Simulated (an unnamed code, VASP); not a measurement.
# GeSe2: VASP beside the unnamed code, part 2 of 2

One calculation is typed for both programs; each brings its own data sets. How far apart do they land? Of the first pair: The structure shown is the start of the unnamed-code relaxation below; VASP solves that cell, so the two are compared at the walk's first step.

VASP 6.6.1 and the unnamed code.

So far: The structure; the unnamed code: relaxation, PBE; VASP: single point, PBE, start cell, pair 1.

## 3. VASP: single point, PBE, start cell, pair 1 (continued)

Level of this step: PBE; plane waves and PAW (Se, Ge_d) (VASP).

Numbers of over 12 decimals in the logs are rounded to 6 here.

Parts of OUTCAR (step 3):

```text
ion  position               nearest neighbor table
   1  0.333  0.667  0.272-   3 2.56   3 2.56   3 2.56
   2  0.667  0.333  0.371-   3 2.56   3 2.56   3 2.56
   3  0.000  0.000  0.321-   2 2.56   1 2.56   2 2.56   1 2.56   2 2.56   1 2.56

  LATTYP: Found a hexagonal cell.
 ALAT       =     3.6390530000
 C/A-ratio  =     8.1437986751

 Subroutine GETGRP returns: Found 12 space group operations
 (whereof  6 operations were pure point group operations)

The static configuration has the point symmetry C_3v.
 The point group associated with its full space group is D_3d.

 Found     10 irreducible k-points:

   k-points           NKPTS =     10   k-points in BZ     NKDIM =     10   number of bands    NBANDS=     19

   dimension x,y,z NGX =    24 NGY =   24 NGZ =  196
   dimension x,y,z NGXF=    48 NGYF=   48 NGZF=  392

   ENCUT  =  410.0 eV  30.13 Ry    5.49 a.u.   6.01  6.01 48.93*2*pi/ulx,y,z

   NELECT =      26.0000    total number of electrons

 k-points in reciprocal lattice and weights: Automatic mesh
   0.00000000  0.00000000  0.00000000       0.016
   0.12500000  0.00000000  0.00000000       0.094
   0.25000000  0.00000000  0.00000000       0.094
   0.37500000  0.00000000  0.00000000       0.094
   0.50000000  0.00000000  0.00000000       0.047
   0.12500000  0.12500000  0.00000000       0.094
   0.25000000  0.12500000  0.00000000       0.188
   0.37500000  0.12500000  0.00000000       0.188
   0.25000000  0.25000000  0.00000000       0.094
   0.37500000  0.25000000  0.00000000       0.094

 dipolmoment           0.000000      0.000000      0.000008 electrons x Angstroem

 average (electrostatic) potential at core
       1 -61.6492       2 -61.6492       3 -83.2768

 E-fermi :  -3.8273

 k-point     1 :       0.0000    0.0000    0.0000
  band No.  band energies     occupation
    ...
      9      -5.1180      2.00000
     10      -4.5839      2.00000
     11      -4.5838      2.00000
     12      -4.1061      1.99244
     13      -4.1061      1.99244
     14      -2.7141      0.00000
     15      -0.8361      0.00000
     16       0.2374      0.00000
     17       0.2374      0.00000
     18       1.4232      0.00000
    ...

 k-point     2 :       0.1250    0.0000    0.0000
  band No.  band energies     occupation
    ...
      9      -6.0969      2.00000
     10      -5.1976      2.00000
     11      -5.0569      2.00000
     12      -4.9342      2.00000
     13      -3.9046      1.64830
     14      -1.9152      0.00000
     15      -0.2903      0.00000
     16       0.5956      0.00000
     17       0.6170      0.00000
     18       1.7111      0.00000
    ...

 k-point     3 :       0.2500    0.0000    0.0000
  band No.  band energies     occupation
    ...
      9      -7.7029      2.00000
     10      -6.1928      2.00000
     11      -5.9875      2.00000
     12      -4.8291      2.00000
     13      -4.0105      1.94995
     14      -2.5133      0.00000
     15       0.2405      0.00000
     16       1.3521      0.00000
     17       1.5722      0.00000
     18       2.1273      0.00000
    ...

  Total        0.3521106      0.3521105      1.7449539      0.0000001     -0.0000000     -0.0000000
  in kB        1.6598426      1.6598422      8.2256793      0.0000003     -0.0000000     -0.0000000
  external PRESSURE =       3.8484547 kB  Pullay stress =       0.0000000 kB

  energy-cutoff  :      410.00
  volume of cell :      339.88
      direct lattice vectors                 reciprocal lattice vectors
     3.639053000  0.000000000  0.000000000     0.274796767  0.158653961  0.000000000
    -1.819526000  3.151512000  0.000000000     0.000000000  0.317308010  0.000000000
     0.000000000  0.000000000 29.635715000     0.000000000  0.000000000  0.033743070

 POSITION                                       TOTAL-FORCE (eV/Angst)
 -----------------------------------------------------------------------------------
     -0.00000      2.10101      8.06894        -0.000000      0.000000     -0.623308
      1.81953      1.05050     10.98679         0.000000      0.000000      0.623308
      0.00000      0.00000      9.52786         0.000000      0.000000     -0.000000
 -----------------------------------------------------------------------------------
    total drift:                                0.000318      0.000000      0.000285

  FREE ENERGIE OF THE ION-ELECTRON SYSTEM (eV)
  ---------------------------------------------------
  free  energy   TOTEN  =       -11.8595345507 eV

  energy  without entropy=      -11.8507648055  energy(sigma->0) =      -11.85514968

 vacuum level on the upper side and lower side of the slab         1.916         1.916

 total charge
# of ion       s       p       d       tot
------------------------------------------
    1        1.486   2.299   0.034   3.819
    2        1.486   2.299   0.034   3.819
    3        1.069   1.032  10.120  12.221
--------------------------------------------------
tot          4.041   5.630  10.188  19.859

[... 3 further parts left out ...]
```

The gap is under twice the smearing width, so the edge states are partly filled and the run can't tell a small gap from a semimetal.

## 4. Comparison

Known differences besides the potentials themselves: the unnamed code cuts the interaction across the vacuum, VASP repeats the sheet with a dipole correction (LDIPOL); the data sets hold 46 valence electrons in the unnamed code (on its default PAW (the set named soft_2) files) and 26 in VASP; the cutoff is 420 eV in the unnamed code and 410 eV in VASP. Total energies have different zeros and are not compared.

Forces (eV/Å; atoms numbered as in POSCAR):

```csv
atom,"unnamed code x, y, z","VASP x, y, z"
Se1,"0.000, 0.000, -0.603","0.000, 0.000, -0.623"
Se2,"0.000, 0.000, 0.603","0.000, 0.000, 0.623"
Ge3,"0.000, 0.000, 0.000","0.000, 0.000, 0.000"
```

The forces differ by 9.6 meV/Å r.m.s., which is 3.3 % of the r.m.s. force of 0.294 eV/Å (both taken over all components). Where the cell holds vacuum, a pressure given here is an average over it and none of the material.

## 5. The unnamed code: relaxation, PBE

This run makes the geometry at which the two programs are then compared.

The structure compared here is the end of the unnamed-code relaxation.

This is the run of step 2 again, met here at its other cell.

## 6. VASP: single point, PBE, relaxed cell, pair 2

The same cell, functional, mesh and smearing now go to VASP, with its own data sets.

Contents of INCAR:

```
SYSTEM = GeSe2
PREC = Accurate
ENCUT = 410
EDIFF = 1E-06
NELM = 120
ISMEAR = -1
SIGMA = 0.05
LREAL = .FALSE.
ALGO = Normal
GGA = PE
NBANDS = 19
LORBIT = 11
LWAVE = .FALSE.
LCHARG = .FALSE.
ISIF = 2
LDIPOL = .TRUE.
IDIPOL = 3
DIPOL = 0.5 0.5 0.321
LVHAR = .TRUE.
LASPH = .TRUE.
GGA_COMPAT = .FALSE.
NELMDL = -8
```

Contents of POSCAR:

```
GeSe2
1.0
    3.6235711723     -0.0000000029      0.0000000000
   -1.8117855837      3.1381046891      0.0000000000
    0.0000000000      0.0000000000     29.6357153235
Se Ge
2 1
Direct
    0.3333333333      0.6666666667      0.2701902993
    0.6666666667      0.3333333333      0.3728084538
    0.0000000000      0.0000000000      0.3214993765
```

Contents of KPOINTS:

```
Automatic mesh
0
Gamma
8 8 1
0 0 0
```

The projector-augmented-wave data sets are Se and Ge_d (PBE family, release 64).

Launch:

```
mpirun -np 1 vasp_std
```

What it wrote:

```text
[... set-up lines as in an earlier step ...]
 entering main loop
       N       E                     dE             d eps       ncg     rms          rms(c)
DAV:   1     0.172211532569E+03    0.17221E+03   -0.99957E+03   444   0.106E+03
DAV:   2     0.984633066964E+01   -0.16237E+03   -0.15808E+03   520   0.222E+02
DAV:   3    -0.114316214974E+02   -0.21278E+02   -0.21127E+02   523   0.995E+01
DAV:   4    -0.120180364825E+02   -0.58641E+00   -0.58316E+00   530   0.218E+01
[...]
DAV:  21    -0.118969355174E+02   -0.40069E-05   -0.15137E-07   405   0.180E-03    0.272E-04
DAV:  22    -0.118969381243E+02   -0.26069E-05   -0.47602E-08   387   0.769E-04    0.174E-04
DAV:  23    -0.118969390498E+02   -0.92546E-06   -0.13662E-08   375   0.434E-04
   1 F= -.11896939E+02 E0= -.11891761E+02  d E =-.103564E-01
```

OUTCAR, selected parts (step 6):

```text
  Total       -0.0184847     -0.0184847     -0.0154065      0.0000000     -0.0000000      0.0000000
  in kB       -0.0878826     -0.0878826     -0.0732478      0.0000000     -0.0000000      0.0000000
  external PRESSURE =      -0.0830043 kB  Pullay stress =       0.0000000 kB

 POSITION                                       TOTAL-FORCE (eV/Angst)
 -----------------------------------------------------------------------------------
      0.00000      2.09207      8.00728        -0.000000      0.000000     -0.019154
      1.81179      1.04603     11.04845         0.000000     -0.000000      0.019154
      0.00000      0.00000      9.52786         0.000000      0.000000      0.000000
 -----------------------------------------------------------------------------------
    total drift:                                0.000000      0.000000      0.000283

  FREE ENERGIE OF THE ION-ELECTRON SYSTEM (eV)
  ---------------------------------------------------
  free  energy   TOTEN  =       -11.8969390498 eV

  energy  without entropy=      -11.8865826474  energy(sigma->0) =      -11.89176085

[... 1 part as in an earlier step ...]

[... 2 further parts left out ...]
[key lines of the parts left out:]
E-fermi :  -3.6798
```

## 7. Side by side

What differs besides the data sets and the points named for the pairs above, as far as they apply: the data sets hold 46 valence electrons in the unnamed code (on its default PAW (the set named soft_2) files) and 26 in VASP. Total energies have different zeros and are not compared.

The largest component of a force difference here is 18 meV/Å. Where the cell holds vacuum, a pressure given here is an average over it and none of the material.

## 8. What came out

| Property | Result |
| --- | --- |
| r.m.s. force difference (single point, PBE, start cell, pair 1) | 3.3 % of the r.m.s. force |
| r.m.s. force difference (single point, PBE, relaxed cell, pair 2) | 8.6 meV/Å |

**Reading.** The r.m.s. force difference is 3.3 % of the r.m.s. force (single point, PBE, start cell, pair 1), beyond the 3 % picked in this series as the mark of a large difference. The data sets hold unlike numbers of valence electrons (46 in the unnamed code and 26 in VASP), so part of the differences may come from the potentials. How closely two codes agree says nothing of how well the functional describes the real material.

[Lines on the potential files, build, host, timing and source positions are cut from VASP's logs without a mark.]

[Logs are printed without paths, hosts, clocks, repeated set-up lines and the standing remarks that a program may print on its own settings, such as how far it seeks lower states.]

[Hosts, paths, dates, database ids (printed as entryN), source tags and the programs' standing remarks are cut or masked in the printed files.]

[VASP runs that did not converge can be left out without a line of their own.]
